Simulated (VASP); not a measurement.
# Band-edge properties of SnSe2, part 8 of 10

Wanted: where the band edges of SnSe2 lie, how heavy the carriers are and how strain moves the gap. The start is a cell from a database of measured crystal structures.

VASP 6.6.1, plane waves and PAW; the level of theory is named at each step.

So far, least gap on mesh and path (eV): step 3 (bands on a dense mesh, PBE) 0.492; step 4 (bands with spin-orbit coupling, PBE, spin-orbit coupling) 0.501; step 6 (bands on the mesh of the strain series, PBE) 0.523; step 8 (bands of the strained cell, strain hydrostatic -0.5 %, PBE) 0.503; step 16 (bands of the strained cell, PBE) 0.499.

## 18. Bands of the strained cell

Level of this step: PBE; plane waves and PAW (Sn_d, Se) (VASP).

Contents of INCAR:

```
SYSTEM = SnSe2
PREC = Accurate
ENCUT = 400
EDIFF = 1E-06
NELM = 100
ISMEAR = 0
SIGMA = 0.02
LREAL = .FALSE.
ALGO = Normal
GGA = PE
NBANDS = 26
LORBIT = 11
LWAVE = .FALSE.
LCHARG = .FALSE.
KPAR = 4
ISIF = 2
```

Contents of POSCAR:

```
SnSe2
1.0
    3.8110000810      0.0000000000      0.0000000000
   -1.9055000400      3.3169249984      0.0000000000
    0.0000000000      0.0000000000      6.1360000000
Sn Se
1 2
Direct
    0.0000000000      0.0000000000      0.0000000000
    0.3332593347      0.6665186703      0.2612256412
    0.6667406653      0.3334813297      0.7387743588
```

Contents of KPOINTS:

```
Automatic mesh
0
Gamma
8 8 6
0 0 0
```

Contents of KPOINTS_OPT:

```
Line mode
16
Line-mode
Reciprocal
  0.00000000   0.00000000   0.00000000 GAMMA
 -0.66501242   0.33250621   0.00000000 X

 -0.66501242   0.33250621   0.00000000 X
 -0.50000000   0.00000000   0.00000000 S

 -0.50000000   0.00000000   0.00000000 S
 -0.50000000   0.00000000   0.50000000 R

 -0.50000000   0.00000000   0.50000000 R
 -0.66501242   0.33250621   0.50000000 A

 -0.66501242   0.33250621   0.50000000 A
  0.00000000   0.00000000   0.50000000 Z

  0.00000000   0.00000000   0.50000000 Z
  0.00000000   0.00000000   0.00000000 GAMMA

  0.00000000   0.00000000   0.00000000 GAMMA
  0.00000000  -0.50000000   0.00000000 Y

  0.00000000  -0.50000000   0.00000000 Y
 -0.33498758  -0.33250621   0.00000000 X1

 -0.33498758  -0.33250621   0.00000000 X1
 -0.33498758  -0.33250621   0.50000000 A1

 -0.33498758  -0.33250621   0.50000000 A1
  0.00000000  -0.50000000   0.50000000 T

  0.00000000  -0.50000000   0.50000000 T
  0.00000000  -0.50000000   0.00000000 Y

  0.00000000   0.00000000   0.50000000 Z
  0.00000000  -0.50000000   0.50000000 T
```

The projector-augmented-wave data sets are Sn_d and Se (PBE family, release 64).

Launch:

```console
> mpirun -np 4 vasp_std
```

The program printed:

```text
[... set-up lines as in an earlier step ...]
 entering main loop
       N       E                     dE             d eps       ncg     rms          rms(c)
DAV:   1     0.186391829586E+03    0.18639E+03   -0.98148E+03  6256   0.954E+02
DAV:   2     0.106276237924E+02   -0.17576E+03   -0.16486E+03  6382   0.297E+02
DAV:   3    -0.113666167530E+02   -0.21994E+02   -0.21644E+02  7416   0.891E+01
DAV:   4    -0.120497890990E+02   -0.68317E+00   -0.68247E+00  7060   0.170E+01
[...]
DAV:  10    -0.118115636397E+02   -0.15585E-04   -0.12022E-04  7310   0.585E-02    0.294E-02
DAV:  11    -0.118115881787E+02   -0.24539E-04   -0.31565E-05  6460   0.284E-02    0.740E-03
DAV:  12    -0.118115887037E+02   -0.52502E-06   -0.10763E-06  6102   0.545E-03
   1 F= -.11811589E+02 E0= -.11811589E+02  d E =-.122607E-27
 Start KPOINTS_OPT (optional k-point list driver)
k-point batch [1-114\192]
       N       E                     dE             ncg
DAV:   1     0.159371663382E+04   -0.59054E+05     6424
DAV:   2    -0.184524723620E+05   -0.20046E+05     6348
DAV:   3    -0.209869533224E+05   -0.25345E+04     7232
DAV:   4    -0.210666543753E+05   -0.79701E+02     7108
DAV:   5    -0.210684919607E+05   -0.18376E+01     8160
DAV:   6    -0.210685469802E+05   -0.55020E-01     7560
DAV:   7    -0.210685498152E+05   -0.28350E-02     9084
DAV:   8    -0.210685498317E+05   -0.16528E-04     6076
DAV:   9    -0.210685498325E+05   -0.78715E-06     5384
k-point batch [115-192\192]
       N       E                     dE             ncg
DAV:   1     0.102764861122E+05   -0.55282E+05     4366
DAV:   2    -0.353478510155E+04   -0.13811E+05     4360
DAV:   3    -0.526599831173E+04   -0.17312E+04     5036
DAV:   4    -0.532062342982E+04   -0.54625E+02     4726
DAV:   5    -0.532188290669E+04   -0.12595E+01     5678
DAV:   6    -0.532192309678E+04   -0.40190E-01     5102
DAV:   7    -0.532192509584E+04   -0.19991E-02     6166
DAV:   8    -0.532192510841E+04   -0.12571E-04     4060
DAV:   9    -0.532192510886E+04   -0.45070E-06     3732
```

Wall time 52 s (4 MPI ranks of AMD EPYC 9R45, shared host); peak memory 1.3 GiB.

OUTCAR, selected parts (step 18):

```text
  Total        1.3915328      1.2047650      0.9242022      0.0000000     -0.0108046     -0.0000000
  in kB       28.7437920     24.8858772     19.0905147      0.0000000     -0.2231815     -0.0000000
  external PRESSURE =      24.2400613 kB  Pullay stress =       0.0000000 kB

 POSITION                                       TOTAL-FORCE (eV/Angst)
 -----------------------------------------------------------------------------------
      0.00000      0.00000      0.00000         0.000000      0.000000      0.000000
     -0.00000      2.21079      1.60288        -0.000000     -0.002777      0.000238
      1.90550      1.10613      4.53312         0.000000      0.002777     -0.000238
 -----------------------------------------------------------------------------------
    total drift:                                0.000000      0.000000     -0.000000

  FREE ENERGIE OF THE ION-ELECTRON SYSTEM (eV)
  ---------------------------------------------------
  free  energy   TOTEN  =       -11.8115887037 eV

  energy  without entropy=      -11.8115887037  energy(sigma->0) =      -11.81158870

[... 2 parts as in an earlier step ...]

[... 1 further part left out ...]
[key lines of the parts left out:]
E-fermi :   4.3153
```

Electronic bands along the path, in eV, zero at the valence-band top; v1 is the highest filled band, c1 the lowest empty one:

```
          point     v4     v3     v2     v1    c1    c2    c3    c4
              Γ  -0.56  -0.38  -0.36  -0.16  0.88  3.07  4.59  4.63
0.47 of the way  -3.13  -1.23  -1.15  -0.19  2.00  4.65  4.81  5.38
              X  -3.54  -3.25  -1.79  -1.78  0.94  6.18  6.19  6.96
0.47 of the way  -3.18  -2.96  -1.51  -1.43  1.21  5.17  5.33  6.16
              S  -3.09  -2.51  -1.51  -0.31  1.14  3.61  5.06  5.16
0.47 of the way  -2.72  -2.42  -1.02  -0.53  0.67  3.86  5.43  5.45
              R  -2.28  -2.04  -0.97  -0.82  0.62  3.97  4.59  5.73
0.47 of the way  -3.35  -2.72  -0.68  -0.53  1.40  4.17  5.04  5.34
              A  -4.17  -3.72  -0.42  -0.42  2.21  4.26  4.27  5.79
0.47 of the way  -2.79  -2.10  -1.00  -0.88  1.97  4.41  5.52  5.65
              Z  -0.72  -0.70  -0.17  -0.14  2.49  2.94  4.27  4.32
0.53 of the way  -0.67  -0.64  -0.27  -0.24  1.79  3.06  4.44  4.49
              Γ  -0.56  -0.38  -0.36  -0.16  0.88  3.07  4.59  4.63
0.47 of the way  -2.24  -1.73  -0.26  -0.09  1.97  3.78  5.14  5.28
              Y  -3.11  -2.47  -1.51  -0.28  1.18  3.66  5.10  5.17
0.47 of the way  -3.06  -2.99  -1.50  -1.25  1.28  4.97  5.21  6.04
             X1  -3.54  -3.25  -1.79  -1.78  0.94  6.18  6.19  6.96
0.47 of the way  -3.88  -3.48  -1.16  -1.16  1.46  5.25  5.27  6.48
             A1  -4.17  -3.72  -0.42  -0.42  2.21  4.26  4.27  5.79
0.53 of the way  -3.34  -2.72  -0.67  -0.53  1.44  4.18  5.04  5.40
              T  -2.23  -2.04  -0.96  -0.78  0.64  3.98  4.61  5.73
0.47 of the way  -2.63  -2.35  -0.94  -0.55  0.63  3.96  5.27  5.59
              Y  -3.11  -2.47  -1.51  -0.28  1.18  3.66  5.10  5.17
      jump to Z  -0.72  -0.70  -0.17  -0.14  2.49  2.94  4.27  4.32
0.47 of the way  -1.90  -1.53  -1.46  -0.44  1.60  4.47  5.41  5.59
              T  -2.23  -2.04  -0.96  -0.78  0.64  3.98  4.61  5.73
```

Of the projections kept (Sn, Se), the largest for each band there; the rest of the weight can lie on other orbitals:

```csv
point,v4,v3,v2,v1,c1,c2,c3,c4
Γ,Se 0.80,Se 0.93,Se 0.93,Se 0.86,Se 0.58,Sn 0.55,Sn 0.72,Sn 0.72
X,Se 0.68,Se 0.64,Se 0.92,Se 0.92,Se 0.59,Se 0.62,Se 0.62,Sn 0.50
S,Se 0.77,Se 0.70,Se 0.85,Se 0.93,Se 0.61,Sn 0.57,Sn 0.60,Se 0.65
R,Se 0.67,Se 0.72,Se 0.88,Se 0.93,Se 0.59,Se 0.66,Sn 0.60,Sn 0.51
A,Se 0.70,Se 0.67,Se 0.94,Se 0.94,Se 0.64,Sn 0.51,Sn 0.51,Sn 0.67
Z,Se 0.82,Se 0.82,Se 0.92,Se 0.92,Se 0.62,Sn 0.64,Sn 0.75,Sn 0.75
```

On this path the gap is indirect, 0.52 eV, with the valence top between Γ and X and the conduction bottom between S and R. The least direct gap is 1.03 eV.

## 19. Strained cell, atoms relaxed

INCAR: that of step 18 with these lines changed.

```diff
@@ -10,3 +10,3 @@
 GGA = PE
-NBANDS = 26
+NBANDS = 19
 LORBIT = 11
@@ -15,2 +15,5 @@
 KPAR = 4
+IBRION = 2
+NSW = 30
 ISIF = 2
+EDIFFG = -0.003
```

Contents of POSCAR:

```
SnSe2
1.0
    3.8110000810      0.0000000000      0.0000000000
   -1.9055000400      3.3004228840      0.0000000000
    0.0000000000      0.0000000000      6.1053200000
Sn Se
1 2
Direct
    0.0000000000      0.0000000000      0.0000000000
    0.3333333330      0.6666666670      0.2616983547
    0.6666666670      0.3333333330      0.7383016453
```

KPOINTS is that of step 18.

Launch:

```console
> mpirun -np 4 vasp_std
```

The program printed:

```text
[... set-up lines as in an earlier step ...]
 entering main loop
       N       E                     dE             d eps       ncg     rms          rms(c)
DAV:   1     0.182426602915E+03    0.18243E+03   -0.10674E+04  1938   0.131E+03
DAV:   2     0.738879918647E+01   -0.17504E+03   -0.17005E+03  2053   0.339E+02
DAV:   3    -0.114452912567E+02   -0.18834E+02   -0.18554E+02  2343   0.107E+02
DAV:   4    -0.120381694264E+02   -0.59288E+00   -0.59185E+00  2263   0.202E+01
[...]
DAV:  10    -0.117991916875E+02   -0.93875E-05   -0.11705E-04  2420   0.746E-02    0.338E-02
DAV:  11    -0.117992210510E+02   -0.29364E-04   -0.45966E-05  1975   0.383E-02    0.772E-03
DAV:  12    -0.117992211856E+02   -0.13463E-06   -0.21366E-06  1980   0.119E-02
   1 F= -.11799221E+02 E0= -.11799221E+02  d E =-.117992E+02
[...]
N       E                     dE             d eps       ncg     rms          rms(c)
DAV:   1    -0.117995018459E+02   -0.28079E-03   -0.18353E-02  1912   0.567E-01    0.371E-02
DAV:   2    -0.117995703106E+02   -0.68465E-04   -0.80838E-04  2158   0.141E-01    0.104E-02
DAV:   3    -0.117995678404E+02    0.24702E-05   -0.85875E-06  2325   0.206E-02    0.727E-03
DAV:   4    -0.117995665254E+02    0.13150E-05   -0.16107E-06  1373   0.745E-03    0.304E-03
DAV:   5    -0.117995659003E+02    0.62507E-06   -0.38329E-07  1004   0.439E-03
   2 F= -.11799566E+02 E0= -.11799566E+02  d E =-.344715E-03
 trial-energy change:   -0.000345  1 .order   -0.000347   -0.000453   -0.000241
 step:   2.1354(harm=  2.1354)  dis= 0.00706  next Energy=   -11.799705 (dE=-0.484E-03)
[...]
N       E                     dE             d eps       ncg     rms          rms(c)
DAV:   1    -0.117996138891E+02   -0.47364E-04   -0.23565E-02  1912   0.644E-01    0.435E-02
DAV:   2    -0.117997014614E+02   -0.87572E-04   -0.10336E-03  2156   0.160E-01    0.124E-02
DAV:   3    -0.117996985453E+02    0.29162E-05   -0.11055E-05  2301   0.234E-02    0.832E-03
DAV:   4    -0.117996970433E+02    0.15020E-05   -0.19767E-06  1583   0.808E-03    0.351E-03
DAV:   5    -0.117996963072E+02    0.73604E-06   -0.41324E-07  1004   0.444E-03
   3 F= -.11799696E+02 E0= -.11799696E+02  d E =-.475122E-03
[...]
reached required accuracy - stopping structural energy minimisation
```

The job ended after 16 s (4 MPI ranks; peak memory 0.72 GiB).

OUTCAR, selected parts (step 19):

```text
  Total        1.4961648      1.4961648      1.0334872      0.0000000      0.0000000      0.0000000
  in kB       31.2156979     31.2156979     21.5624807      0.0000000      0.0000000      0.0000000
  external PRESSURE =      27.9979588 kB  Pullay stress =       0.0000000 kB

 POSITION                                       TOTAL-FORCE (eV/Angst)
 -----------------------------------------------------------------------------------
      0.00000      0.00000      0.00000         0.000000      0.000000      0.000000
     -0.00000      2.20028      1.60481         0.000000     -0.000000     -0.000372
      1.90550      1.10014      4.50051        -0.000000      0.000000      0.000372
 -----------------------------------------------------------------------------------
    total drift:                                0.000000      0.000000      0.000000

  FREE ENERGIE OF THE ION-ELECTRON SYSTEM (eV)
  ---------------------------------------------------
  free  energy   TOTEN  =       -11.7996963072 eV

  energy  without entropy=      -11.7996963072  energy(sigma->0) =      -11.79969631

[... 2 parts as in an earlier step ...]

[... 2 further parts left out ...]
[key lines of the parts left out:]
E-fermi :   4.4472
```

## 20. Bands of the strained cell

INCAR: that of step 19 with these lines changed.

```diff
@@ -10,3 +10,3 @@
 GGA = PE
-NBANDS = 19
+NBANDS = 26
 LORBIT = 11
@@ -15,5 +15,2 @@
 KPAR = 4
-IBRION = 2
-NSW = 30
 ISIF = 2
-EDIFFG = -0.003
```

Contents of POSCAR:

```
SnSe2
1.0
    3.8110000810      0.0000000000      0.0000000000
   -1.9055000400      3.3004228840      0.0000000000
    0.0000000000      0.0000000000      6.1053200000
Sn Se
1 2
Direct
    0.0000000000      0.0000000000      0.0000000000
    0.3333333330      0.6666666670      0.2628545814
    0.6666666670      0.3333333330      0.7371454186
```

KPOINTS is that of step 19.

Contents of KPOINTS_OPT:

```
Line mode
16
Line-mode
Reciprocal
  0.00000000   0.00000000   0.00000000 GAMMA
  0.50000000   0.00000000   0.00000000 M

  0.50000000   0.00000000   0.00000000 M
  0.33333333   0.33333333   0.00000000 K

  0.33333333   0.33333333   0.00000000 K
  0.00000000   0.00000000   0.00000000 GAMMA

  0.00000000   0.00000000   0.00000000 GAMMA
  0.00000000   0.00000000   0.50000000 A

  0.00000000   0.00000000   0.50000000 A
  0.50000000   0.00000000   0.50000000 L

  0.50000000   0.00000000   0.50000000 L
  0.33333333   0.33333333   0.50000000 H

  0.33333333   0.33333333   0.50000000 H
  0.00000000   0.00000000   0.50000000 A

  0.50000000   0.00000000   0.50000000 L
  0.50000000   0.00000000   0.00000000 M

  0.33333333   0.33333333   0.00000000 K
  0.33333333   0.33333333   0.50000000 H
```

Launch:

```console
> mpirun -np 4 vasp_std
```

The program printed:

```text
[... set-up lines as in an earlier step ...]
 entering main loop
       N       E                     dE             d eps       ncg     rms          rms(c)
DAV:   1     0.188907669079E+03    0.18891E+03   -0.99422E+03  2776   0.970E+02
DAV:   2     0.109843071579E+02   -0.17792E+03   -0.16716E+03  2788   0.307E+02
DAV:   3    -0.113462241163E+02   -0.22331E+02   -0.22003E+02  3228   0.898E+01
DAV:   4    -0.120362113614E+02   -0.68999E+00   -0.68923E+00  3074   0.170E+01
[...]
DAV:  10    -0.117996710284E+02   -0.13895E-04   -0.11852E-04  3218   0.581E-02    0.294E-02
DAV:  11    -0.117996951447E+02   -0.24116E-04   -0.31219E-05  2838   0.286E-02    0.700E-03
DAV:  12    -0.117996957158E+02   -0.57119E-06   -0.10410E-06  2690   0.551E-03
   1 F= -.11799696E+02 E0= -.11799696E+02  d E =-.754269E-39
 Start KPOINTS_OPT (optional k-point list driver)
k-point batch [1-50\144]
       N       E                     dE             ncg
DAV:   1     0.727470737388E+03   -0.24032E+05     2840
DAV:   2    -0.798854404159E+04   -0.87160E+04     2762
DAV:   3    -0.910116007684E+04   -0.11126E+04     3130
DAV:   4    -0.913703809053E+04   -0.35878E+02     3180
DAV:   5    -0.913785692223E+04   -0.81883E+00     3466
DAV:   6    -0.913787991449E+04   -0.22992E-01     3310
DAV:   7    -0.913788118946E+04   -0.12750E-02     3860
DAV:   8    -0.913788119969E+04   -0.10227E-04     2736
DAV:   9    -0.913788120026E+04   -0.57520E-06     2242
[...]
k-point batch [101-144\144]
       N       E                     dE             ncg
DAV:   1     0.585461989925E+04   -0.29842E+05     2424
DAV:   2    -0.206149590863E+04   -0.79161E+04     2500
DAV:   3    -0.304316975290E+04   -0.98167E+03     2812
DAV:   4    -0.307421388861E+04   -0.31044E+02     2696
DAV:   5    -0.307493244272E+04   -0.71855E+00     3182
DAV:   6    -0.307495409298E+04   -0.21650E-01     2942
DAV:   7    -0.307495500412E+04   -0.91114E-03     3430
DAV:   8    -0.307495500824E+04   -0.41218E-05     2276
DAV:   9    -0.307495500851E+04   -0.26281E-06     2062
```

Run time: 32 s. Hardware: 4 MPI ranks; peak memory 0.89 GiB.

Parts of OUTCAR (step 20):

```text
  Total        1.5014909      1.5014909      1.0376794      0.0000000      0.0000000      0.0000000
  in kB       31.3268205     31.3268205     21.6499443      0.0000000      0.0000000      0.0000000
  external PRESSURE =      28.1011951 kB  Pullay stress =       0.0000000 kB

 POSITION                                       TOTAL-FORCE (eV/Angst)
 -----------------------------------------------------------------------------------
      0.00000      0.00000      0.00000         0.000000      0.000000      0.000000
     -0.00000      2.20028      1.60481         0.000000     -0.000000     -0.000642
      1.90550      1.10014      4.50051        -0.000000      0.000000      0.000642
 -----------------------------------------------------------------------------------
    total drift:                                0.000000     -0.000000      0.000000

  FREE ENERGIE OF THE ION-ELECTRON SYSTEM (eV)
  ---------------------------------------------------
  free  energy   TOTEN  =       -11.7996957158 eV

  energy  without entropy=      -11.7996957158  energy(sigma->0) =      -11.79969572

[... 2 parts as in an earlier step ...]

[... 1 further part left out ...]
[key lines of the parts left out:]
E-fermi :   4.4553
```

The run ends at a pressure of 2.81 GPa, with forces up to 6.4e-4 eV/Å.

## 21. Strained cell, atoms relaxed

INCAR: that of step 20 with these lines changed.

```diff
@@ -10,3 +10,3 @@
 GGA = PE
-NBANDS = 26
+NBANDS = 19
 LORBIT = 11
@@ -15,2 +15,5 @@
 KPAR = 4
+IBRION = 2
+NSW = 30
 ISIF = 2
+EDIFFG = -0.003
```

Contents of POSCAR:

```
SnSe2
1.0
    3.8110000810      0.0000000000      0.0000000000
   -1.9055000400      3.3004228840      0.0000000000
    0.0000000000      0.0000000000      6.1666800000
Sn Se
1 2
Direct
    0.0000000000      0.0000000000      0.0000000000
    0.3333333330      0.6666666670      0.2616983547
    0.6666666670      0.3333333330      0.7383016453
```

KPOINTS is that of step 20.

Launch:

```console
> mpirun -np 4 vasp_std
```

The program printed:

```text
[... set-up lines as in an earlier step ...]
 entering main loop
       N       E                     dE             d eps       ncg     rms          rms(c)
DAV:   1     0.184122049129E+03    0.18412E+03   -0.10765E+04  1912   0.132E+03
DAV:   2     0.757094899079E+01   -0.17655E+03   -0.17095E+03  2103   0.335E+02
DAV:   3    -0.114556319731E+02   -0.19027E+02   -0.18570E+02  2373   0.107E+02
DAV:   4    -0.120464770830E+02   -0.59085E+00   -0.58977E+00  2169   0.199E+01
[...]
DAV:  10    -0.118090242709E+02   -0.96418E-05   -0.12021E-04  2406   0.748E-02    0.334E-02
DAV:  11    -0.118090530689E+02   -0.28798E-04   -0.46434E-05  2011   0.385E-02    0.831E-03
DAV:  12    -0.118090530484E+02    0.20468E-07   -0.20738E-06  1986   0.116E-02
   1 F= -.11809053E+02 E0= -.11809053E+02  d E =-.118091E+02
[...]
N       E                     dE             d eps       ncg     rms          rms(c)
DAV:   1    -0.118093592110E+02   -0.30614E-03   -0.19921E-02  1912   0.592E-01    0.416E-02
DAV:   2    -0.118094345809E+02   -0.75370E-04   -0.86046E-04  2159   0.146E-01    0.118E-02
DAV:   3    -0.118094342926E+02    0.28834E-06   -0.92924E-06  2296   0.215E-02
   2 F= -.11809434E+02 E0= -.11809434E+02  d E =-.381244E-03
 trial-energy change:   -0.000381  1 .order   -0.000381   -0.000496   -0.000266
 step:   2.1550(harm=  2.1550)  dis= 0.00745  next Energy=   -11.809587 (dE=-0.534E-03)
[...]
N       E                     dE             d eps       ncg     rms          rms(c)
DAV:   1    -0.118094894973E+02   -0.54916E-04   -0.26500E-02  1912   0.682E-01    0.468E-02
DAV:   2    -0.118095882088E+02   -0.98711E-04   -0.11347E-03  2178   0.168E-01    0.145E-02
DAV:   3    -0.118095875743E+02    0.63450E-06   -0.12481E-05  2310   0.248E-02    0.974E-03
DAV:   4    -0.118095884675E+02   -0.89324E-06   -0.26057E-06  2030   0.911E-03
   3 F= -.11809588E+02 E0= -.11809588E+02  d E =-.535419E-03
[...]
reached required accuracy - stopping structural energy minimisation
```

It took 15 s on 4 MPI ranks; peak memory 0.73 GiB.

Parts of OUTCAR (step 21):

```text
  Total        1.4268030      1.4268030      0.8915514      0.0000000      0.0000000      0.0000000
  in kB       29.4723416     29.4723416     18.4160728      0.0000000      0.0000000      0.0000000
  external PRESSURE =      25.7869187 kB  Pullay stress =       0.0000000 kB

 POSITION                                       TOTAL-FORCE (eV/Angst)
 -----------------------------------------------------------------------------------
      0.00000      0.00000      0.00000        -0.000000      0.000000      0.000000
     -0.00000      2.20028      1.60636        -0.000000      0.000000      0.000695
      1.90550      1.10014      4.56032         0.000000      0.000000     -0.000695
 -----------------------------------------------------------------------------------
    total drift:                                0.000000      0.000000     -0.000000

  FREE ENERGIE OF THE ION-ELECTRON SYSTEM (eV)
  ---------------------------------------------------
  free  energy   TOTEN  =       -11.8095884675 eV

  energy  without entropy=      -11.8095884675  energy(sigma->0) =      -11.80958847

[... 2 parts as in an earlier step ...]

[... 2 further parts left out ...]
[key lines of the parts left out:]
E-fermi :   4.2901
```

[end of part 8 of 10]

[Lines on the potential files, build, host, timing and source positions are cut from VASP's logs without a mark.]

[Logs are printed without paths, hosts, clocks, repeated set-up lines and the standing remarks that a program may print on its own settings, such as how far it seeks lower states.]

[Hosts, paths, dates, database ids (printed as entryN), source tags and the programs' standing remarks are cut or masked in the printed files.]

[In band tables of VASP the shares of atoms and orbitals are scaled to a sum of 1 inside the atoms' spheres.]
